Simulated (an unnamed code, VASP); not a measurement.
# Cross-check of SnS2 between VASP and the unnamed code, part 2 of 2

Aim: how closely do two programs agree when they are given the same cell, functional and k mesh? Of the first pair: The structure shown is the start of the unnamed-code relaxation below; VASP solves that cell, so the two are compared at the walk's first step.

VASP 6.6.1 and the unnamed code.

So far: The structure; the unnamed code: relaxation, revPBE; VASP: single point, revPBE, start cell, pair 1.

**3. VASP: single point, revPBE, start cell, pair 1 (continued)**

Level of this step: revPBE; plane waves and PAW (Sn_d, S) (VASP).

Numbers of over 12 decimals in the logs are rounded to 6 here.

OUTCAR, selected parts (step 3):

```text
ion  position               nearest neighbor table
   1  0.000  0.000  0.323-   2 2.30   3 2.30   3 2.30   2 2.30   2 2.30   3 2.30
   2  0.333  0.333  0.369-   1 2.30   1 2.30   1 2.30
   3  0.666  0.666  0.277-   1 2.30   1 2.30   1 2.30

  LATTYP: Found a base centered orthorhombic cell.
 ALAT       =     3.2494544268
 B/A-ratio  =     1.7321393166
 C/A-ratio  =     8.9625971548

 Subroutine GETGRP returns: Found  2 space group operations
 (whereof  2 operations were pure point group operations)

The static configuration has the point symmetry C_1h.

 Found     21 irreducible k-points:

   k-points           NKPTS =     21   k-points in BZ     NKDIM =     21   number of bands    NBANDS=     19

   dimension x,y,z NGX =    24 NGY =   24 NGZ =  192
   dimension x,y,z NGXF=    48 NGYF=   48 NGZF=  384

   ENCUT  =  400.0 eV  29.40 Ry    5.42 a.u.   5.30  5.30 47.49*2*pi/ulx,y,z

   NELECT =      26.0000    total number of electrons

 k-points in reciprocal lattice and weights: Automatic mesh
   0.00000000  0.00000000  0.00000000       0.016
   0.12500000  0.00000000  0.00000000       0.062
   0.25000000  0.00000000  0.00000000       0.062
   0.37500000  0.00000000  0.00000000       0.062
   0.50000000  0.00000000  0.00000000       0.031
   0.12500000  0.12500000  0.00000000       0.031
   0.25000000  0.12500000  0.00000000       0.062
   0.37500000  0.12500000  0.00000000       0.062
   0.50000000  0.12500000  0.00000000       0.062
[...]
-0.37500000  0.37500000  0.00000000       0.031
   0.50000000  0.50000000  0.00000000       0.016

 dipolmoment           0.000000      0.000000     -0.000559 electrons x Angstroem

 average (electrostatic) potential at core
       1-109.9869       2 -94.0591       3 -94.0452

 E-fermi :  -2.1877

 k-point     1 :       0.0000    0.0000    0.0000
  band No.  band energies     occupation
    ...
      9      -5.1959      2.00000
     10      -4.0780      2.00000
     11      -4.0769      2.00000
     12      -3.3367      2.00000
     13      -3.3362      2.00000
     14       0.9261      0.00000
     15       1.5996      0.00000
     16       2.4336      0.00000
     17       2.6594      0.00000
     18       2.8282      0.00000
    ...

 k-point     2 :       0.1250    0.0000    0.0000
  band No.  band energies     occupation
    ...
      9      -5.7175      2.00000
     10      -4.9839      2.00000
     11      -4.7252      2.00000
     12      -4.2861      2.00000
     13      -3.2627      2.00000
     14       1.4697      0.00000
     15       2.1056      0.00000
     16       2.3088      0.00000
     17       2.8381      0.00000
     18       3.0816      0.00000
    ...

 k-point     3 :       0.2500    0.0000    0.0000
  band No.  band energies     occupation
    ...
      9      -7.9333      2.00000
     10      -5.9552      2.00000
     11      -5.7473      2.00000
     12      -4.6342      2.00000
     13      -3.4062      2.00000
     14       0.3085      0.00000
     15       2.4381      0.00000
     16       2.8968      0.00000
     17       3.4195      0.00000
     18       3.9500      0.00000
    ...

  Total       20.7361196     20.7421582     16.3745102     -0.0052301     -0.0040660     -0.0070429
  in kB      124.7441016    124.7804289     98.5055835     -0.0314634     -0.0244603     -0.0423687
  external PRESSURE =     116.0100380 kB  Pullay stress =       0.0000000 kB

  energy-cutoff  :      400.00
  volume of cell :      266.33
      direct lattice vectors                 reciprocal lattice vectors
     3.249579000  0.000000000  0.000000000     0.307732171 -0.177687409  0.000000000
     1.624914000  2.814146000  0.000000000     0.000000000  0.355347590  0.000000000
     0.000000000  0.000000000 29.123551000     0.000000000  0.000000000  0.034336472

 POSITION                                       TOTAL-FORCE (eV/Angst)
 -----------------------------------------------------------------------------------
      0.00000      0.00000      9.40405        -0.063189     -0.036480     -0.058629
      1.62216      0.93651     10.73342         0.028981      0.016731      6.193455
      3.24661      1.87434      8.07164         0.034209      0.019749     -6.134826
 -----------------------------------------------------------------------------------
    total drift:                                0.000186     -0.000235     -0.000062

  FREE ENERGIE OF THE ION-ELECTRON SYSTEM (eV)
  ---------------------------------------------------
  free  energy   TOTEN  =        -9.2560435713 eV

  energy  without entropy=       -9.2560435712  energy(sigma->0) =       -9.25604357

 vacuum level on the upper side and lower side of the slab         2.765         2.776

 total charge
# of ion       s       p       d       tot
------------------------------------------
    1        1.034   1.533  10.436  13.003
    2        1.365   2.567   0.000   3.932
    3        1.365   2.565   0.000   3.930
--------------------------------------------------
tot          3.764   6.665  10.436  20.865

[... 3 further parts left out ...]
```

**4. Comparison**

Known differences besides the potentials themselves: the unnamed code cuts the interaction across the vacuum, VASP repeats the sheet with a dipole correction (LDIPOL); the cutoff is 420 eV in the unnamed code and 400 eV in VASP; the unnamed code makes its cores anew for this functional, VASP keeps those of its PBE data sets. Total energies have different zeros and are not compared.

Forces (eV/Å; atoms numbered as in POSCAR):

| atom | unnamed code x, y, z | VASP x, y, z |
| --- | --- | --- |
| Sn1 | -0.065, -0.038, -0.059 | -0.063, -0.036, -0.059 |
| S2 | 0.030, 0.017, 6.243 | 0.029, 0.017, 6.193 |
| S3 | 0.035, 0.020, -6.184 | 0.034, 0.020, -6.135 |

The forces differ by 23 meV/Å r.m.s., which is 0.8 % of the r.m.s. force of 2.906 eV/Å (both taken over all components). Where the cell holds vacuum, a pressure given here is an average over it and none of the material.

**5. The unnamed code: relaxation, revPBE**

This run makes the geometry at which the two programs are then compared.

The structure compared here is the end of the unnamed-code relaxation.

This is the run of step 2 again, met here at its other cell.

**6. VASP: single point, revPBE, relaxed cell, pair 2**

The same cell, functional, mesh and smearing now go to VASP, with its own data sets.

File INCAR:

```
SYSTEM = SnS2
PREC = Accurate
ENCUT = 400
EDIFF = 1E-06
NELM = 120
ISMEAR = -1
SIGMA = 0.05
LREAL = .FALSE.
ALGO = Normal
GGA = RE
NBANDS = 19
LORBIT = 11
LWAVE = .FALSE.
LCHARG = .FALSE.
ISIF = 2
LDIPOL = .TRUE.
IDIPOL = 3
DIPOL = 0.5 0.5 0.323
LVHAR = .TRUE.
LASPH = .TRUE.
GGA_COMPAT = .FALSE.
EFERMI = MIDGAP
NELMDL = -8
```

File POSCAR:

```
SnS2
1.0
    3.7294988887     -0.0000825081      0.0000000000
    1.8648202995      3.2297998728      0.0000000000
    0.0000000000      0.0000000000     29.1235510484
Sn S
1 2
Direct
    0.9996086739      0.9996086739      0.3228670959
    0.3329417182      0.3329417182      0.3736605718
    0.6662750079      0.6662750079      0.2720735566
```

File KPOINTS:

```
Automatic mesh
0
Gamma
8 8 1
0 0 0
```

Potentials, in the order of the species: Sn_d and S (PBE family, release 64).

The run is started by

```bash
mpirun -np 1 vasp_std
```

Output:

```text
[banner, memory and clock lines left out]
running    1 mpi-ranks, on    1 nodes
[...]
[... a notice as in an earlier step ...]

 LDA part: xc-table for (Slater+PW92), standard interpolation
 POSCAR, INCAR and KPOINTS ok, starting setup
[...]
entering main loop
       N       E                     dE             d eps       ncg     rms          rms(c)
DAV:   1     0.169207294052E+03    0.16921E+03   -0.96911E+03   460   0.861E+02
DAV:   2     0.829312035202E+01   -0.16091E+03   -0.15829E+03   496   0.214E+02
DAV:   3    -0.123505717057E+02   -0.20644E+02   -0.20586E+02   480   0.864E+01
DAV:   4    -0.129393721126E+02   -0.58880E+00   -0.58807E+00   535   0.182E+01
[...]
DAV:  23    -0.124383315124E+02   -0.13672E-05   -0.99719E-09   378   0.634E-04    0.546E-04
DAV:  24    -0.124383333861E+02   -0.18737E-05   -0.34718E-08   389   0.848E-04    0.166E-04
DAV:  25    -0.124383337529E+02   -0.36681E-06   -0.27941E-09   376   0.556E-04
   1 F= -.12438334E+02 E0= -.12438334E+02  d E =-.269217E-07
```

Parts of OUTCAR (step 6):

```text
  Total       -0.0676920     -0.0676920     -0.0437283      0.0000000      0.0000000      0.0000000
  in kB       -0.3091519     -0.3091520     -0.1997086      0.0000001      0.0000000      0.0000000
  external PRESSURE =      -0.2726708 kB  Pullay stress =       0.0000000 kB

 POSITION                                       TOTAL-FORCE (eV/Angst)
 -----------------------------------------------------------------------------------
      5.59213      3.22845      9.40304         0.000000      0.000000      0.000000
      1.86258      1.07531     10.88232         0.000000      0.000000     -0.005292
      3.72736      2.15188      7.92375        -0.000000     -0.000000      0.005292
 -----------------------------------------------------------------------------------
    total drift:                                0.001773      0.001024      0.001779

  FREE ENERGIE OF THE ION-ELECTRON SYSTEM (eV)
  ---------------------------------------------------
  free  energy   TOTEN  =       -12.4383337529 eV

  energy  without entropy=      -12.4383337260  energy(sigma->0) =      -12.43833374

[... 3 further parts left out ...]
[key lines of the parts left out:]
E-fermi :  -3.7496
```

**7. Differences**

The two programs side by side:

| quantity | unnamed code | VASP | difference |
| --- | --- | --- | --- |
| gap on the k mesh (eV) | 1.622 | 1.619 | +0.003 |

The largest component of a force difference here is 6 meV/Å. A gap on the mesh is an upper bound, since the band edges may lie between its points. Where the cell holds vacuum, a pressure given here is an average over it and none of the material.

**8. Summary of results**

```json
{"r.m.s. force difference (single point, revPBE, start cell, pair 1)": "0.79 % of the r.m.s. force", "difference in gap on the k mesh (single point, revPBE, relaxed cell, pair 2)": "0.0026 eV"}
```

The r.m.s. force difference is 0.79 % of the r.m.s. force (single point, revPBE, start cell, pair 1), within the 3 % picked in this series as the mark of a large difference. How closely two codes agree says nothing of how well the functional describes the real material.

[Lines on the potential files, build, host, timing and source positions are cut from VASP's logs without a mark.]

[Logs are printed without paths, hosts, clocks, repeated set-up lines and the standing remarks that a program may print on its own settings, such as how far it seeks lower states.]

[Hosts, paths, dates, database ids (printed as entryN), source tags and the programs' standing remarks are cut or masked in the printed files.]

[VASP runs that did not converge can be left out without a line of their own.]
